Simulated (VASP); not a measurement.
# CaF2 (Fluorite): exact exchange and RPA correlation, part 7 of 7

How do cheaper functionals compare with the RPA for CaF2 (Fluorite), and at what cost? The scan starts from a database cell, scaled to the smallest volume of the series. The cell is of the fluorite type, one of the forms listed for this formula. The start is a cell from a database of measured crystal structures.

VASP 6.6.1, plane waves and PAW; the level of theory is named at each step.

Still holding for the runs below: The k-mesh is coarse for exact exchange; levels may shift by about 0.1 eV on a finer one.

So far. Step 33 (RPA correlation, volume ratio 1.06): Extrapolated by the program to an infinite response cutoff, the correlation energy is -10.684 eV an atom, +5 meV against the point before. With exact exchange the total is -24.6616 eV an atom. Step 34 (Comparison: r2SCAN, volume ratio 1.06): Its energy is -10.2956 eV an atom, on a zero of its own.

### Step 35. Orbitals for comparison: HSE06, volume ratio 1.06 (continued)

Level of this step: PBE; plane waves and PAW (Ca_sv_GW, F_GW) (VASP).

Parts of OUTCAR (step 35):

```text
  Total       -0.6878933     -0.6878933     -0.6878933      0.0000000      0.0000000      0.0000000
  in kB      -25.5229402    -25.5229402    -25.5229402      0.0000000      0.0000000      0.0000000
  external PRESSURE =     -25.5229402 kB  Pullay stress =       0.0000000 kB

 POSITION                                       TOTAL-FORCE (eV/Angst)
 -----------------------------------------------------------------------------------
      0.00000      0.00000      0.00000        -0.000000      0.000000     -0.000000
      4.17684      4.17684      4.17684         0.000000      0.000000      0.000000
      1.39228      1.39228      1.39228        -0.000000     -0.000000     -0.000000
 -----------------------------------------------------------------------------------
    total drift:                                0.000000      0.000000      0.000000

  FREE ENERGIE OF THE ION-ELECTRON SYSTEM (eV)
  ---------------------------------------------------
  free  energy   TOTEN  =       -22.2967341342 eV

  energy  without entropy=      -22.2967341342  energy(sigma->0) =      -22.29673413

[... 2 parts as in an earlier step ...]

[... 1 further part left out ...]
[key lines of the parts left out:]
E-fermi :   0.8720
```

The run ends at a pressure of -2.55 GPa.

### Step 36. Comparison: HSE06, volume ratio 1.06

This step: HSE06; plane waves and PAW (Ca_sv_GW, F_GW) (VASP 6.6.1).

The comparison at this point.

INCAR reads:

```
SYSTEM = CaF2
PREC = Accurate
ENCUT = 660
EDIFF = 1E-06
NELM = 100
ISMEAR = 0
SIGMA = 0.05
LREAL = .FALSE.
ALGO = Normal
LHFCALC = .TRUE.
AEXX = 0.25
GGA = PE
HFSCREEN = 0.2
LASPH = .TRUE.
NBANDS = 18
PRECFOCK = Fast
LWAVE = .FALSE.
LCHARG = .FALSE.
KPAR = 8
```

POSCAR reads:

```
CaF2
1.0
    0.0000000000      2.7845626180      2.7845626180
    2.7845626180      0.0000000000      2.7845626180
    2.7845626180      2.7845626180      0.0000000000
Ca F
1 2
Direct
    0.0000000000      0.0000000000      0.0000000000
    0.7500000000      0.7500000000      0.7500000000
    0.2500000000      0.2500000000      0.2500000000
```

KPOINTS reads:

```
Automatic mesh
0
Gamma
4 4 4
0 0 0
```

Potentials, in the order of the species: Ca_sv_GW and F_GW (PBE family, release 64).

The run starts from files that an earlier step left in the folder.

Started as:

```console
> mpirun -np 8 vasp_std
```

The log of the run:

```text
[... set-up lines as in an earlier step ...]
 entering main loop
       N       E                     dE             d eps       ncg     rms          rms(c)
DAV:   1    -0.265300220033E+02   -0.26530E+02   -0.53061E-01   440   0.115E+01    0.149E+00
DAV:   2    -0.265212737540E+02    0.87482E-02   -0.29826E-02   378   0.189E+00    0.600E-01
DAV:   3    -0.265193755479E+02    0.18982E-02   -0.11472E-02   426   0.904E-01    0.328E-01
DAV:   4    -0.265189670612E+02    0.40849E-03   -0.57619E-04   460   0.264E-01    0.208E-01
[...]
DAV:   8    -0.265186627907E+02    0.53962E-05   -0.33653E-06   380   0.212E-02    0.202E-02
DAV:   9    -0.265186614943E+02    0.12964E-05   -0.13153E-06   332   0.148E-02    0.115E-02
DAV:  10    -0.265186612794E+02    0.21487E-06   -0.47722E-07   256   0.117E-02
   1 F= -.26518661E+02 E0= -.26518661E+02  d E =-.214078E-26
```

Run time: 34 s. Hardware: 8 MPI ranks of Intel Xeon 6975P-C (Granite Rapids), shared host; peak memory 2.3 GiB.

Parts of OUTCAR (step 36):

```text
 POSITION                                       TOTAL-FORCE (eV/Angst)
 -----------------------------------------------------------------------------------
      0.00000      0.00000      0.00000        -0.000000     -0.000000     -0.000000
      4.17684      4.17684      4.17684        -0.000000     -0.000000     -0.000000
      1.39228      1.39228      1.39228         0.000000      0.000000      0.000000
 -----------------------------------------------------------------------------------
    total drift:                               -0.000002     -0.000003     -0.000004

  FREE ENERGIE OF THE ION-ELECTRON SYSTEM (eV)
  ---------------------------------------------------
  free  energy   TOTEN  =       -26.5186612794 eV

  energy  without entropy=      -26.5186612794  energy(sigma->0) =      -26.51866128

[... 2 parts as in an earlier step ...]

[... 1 further part left out ...]
[key lines of the parts left out:]
E-fermi :  -0.6549
```

Its energy is -8.8396 eV an atom, on a zero of its own.

### Step 37. Summary

This step: exact exchange and RPA correlation on PBE orbitals, beside r2SCAN, beside HSE06; plane waves and PAW (VASP 6.6.1).

Derived from the runs above.

This step gave:

```yaml
equilibrium_volume_exx_rpa: 13.74 Å³/atom
bulk_modulus: 93.06 GPa
```

Energy above the lowest point against volume; values in meV/atom:

```
volume (Å³/atom)   PBE   EXX  EXX+RPA  r2SCAN  HSE06
          12.764  27.6  35.3     20.3    8.26   15.3
          13.172  10.9  15.2     6.67   0.289   3.78
          13.579  2.20  3.94        0       0      0
          13.987     0     0     1.06    6.03   2.56
          14.394  3.62  2.57     8.46    17.7   10.8
```

Cost is wall time times ranks on a shared host; the EXX and RPA rows hold the orbitals run too, the hybrid row not its starting run, and runs of a few seconds are mostly start-up. Fits of the equation of state:

```
  level  V0 (Å³/atom)  B0 (GPa)  fit error (meV/atom)  minimum inside the series  cost a point (core minutes)
    PBE         13.92     78.56               0.02442                        yes                         0.48
    EXX         14.02     85.32               0.02693                        yes                         3.25
EXX+RPA         13.74     93.06                0.1132                        yes                        40.16
 r2SCAN         13.39     89.62               0.02682                        yes                          1.4
  HSE06         13.61     84.06               0.02582                        yes                         4.08
```

### Step 38. What came out

* PBE: V0 13.92 Å³/atom, B0 78.6 GPa
* EXX: V0 14.02 Å³/atom, B0 85.3 GPa
* EXX+RPA: V0 13.74 Å³/atom, B0 93.1 GPa
* r2SCAN: V0 13.39 Å³/atom, B0 89.6 GPa
* HSE06: V0 13.61 Å³/atom, B0 84.1 GPa

Exact exchange with RPA correlation puts the minimum at 13.74 Å³ an atom, with a bulk modulus of 93.1 GPa. PBE puts the volume 1.4 % above EXX+RPA, at roughly 1/84 of its cost. r2SCAN puts the volume 2.5 % below EXX+RPA, at roughly 1/29 of its cost. HSE06 puts the volume 0.96 % below EXX+RPA, at roughly 1/10 of its cost. Correlation shrinks the exact-exchange volume by 2.0 %. Mesh, ENCUT and response cutoff weren't varied, and the extrapolation in the response cutoff changes with the volume, so small differences in volume between the levels aren't resolved. Exact exchange and correlation are taken on one coarse mesh and aren't self-consistent; the correlation energy is extrapolated in the response cutoff by the program, which at the first volume adds -1958 meV an atom to the value at the highest cutoff and varies with the volume; a small fit error says nothing about that part. NBANDS follows the largest plane-wave count of any k point, which rises in steps with the volume. The cheaper functionals share the mesh, and the fits are third-order Birch-Murnaghan curves. Not tabulated here, as repeats of values shown or as unfit to read for their mesh, reference level or band range: eps2 curves (empty bands); eps1 curves and static values (empty bands); gaps (empty bands).

[Lines on the potential files, build, host, timing and source positions are cut from VASP's logs without a mark.]

[Logs are printed without paths, hosts, clocks, repeated set-up lines and the standing remarks that a program may print on its own settings, such as how far it seeks lower states.]

[Hosts, paths, dates, database ids (printed as entryN), source tags and the programs' standing remarks are cut or masked in the printed files.]

[Pressures printed for these runs are not shown converged in the cutoff: they can be off by several GPa and have the wrong sign.]
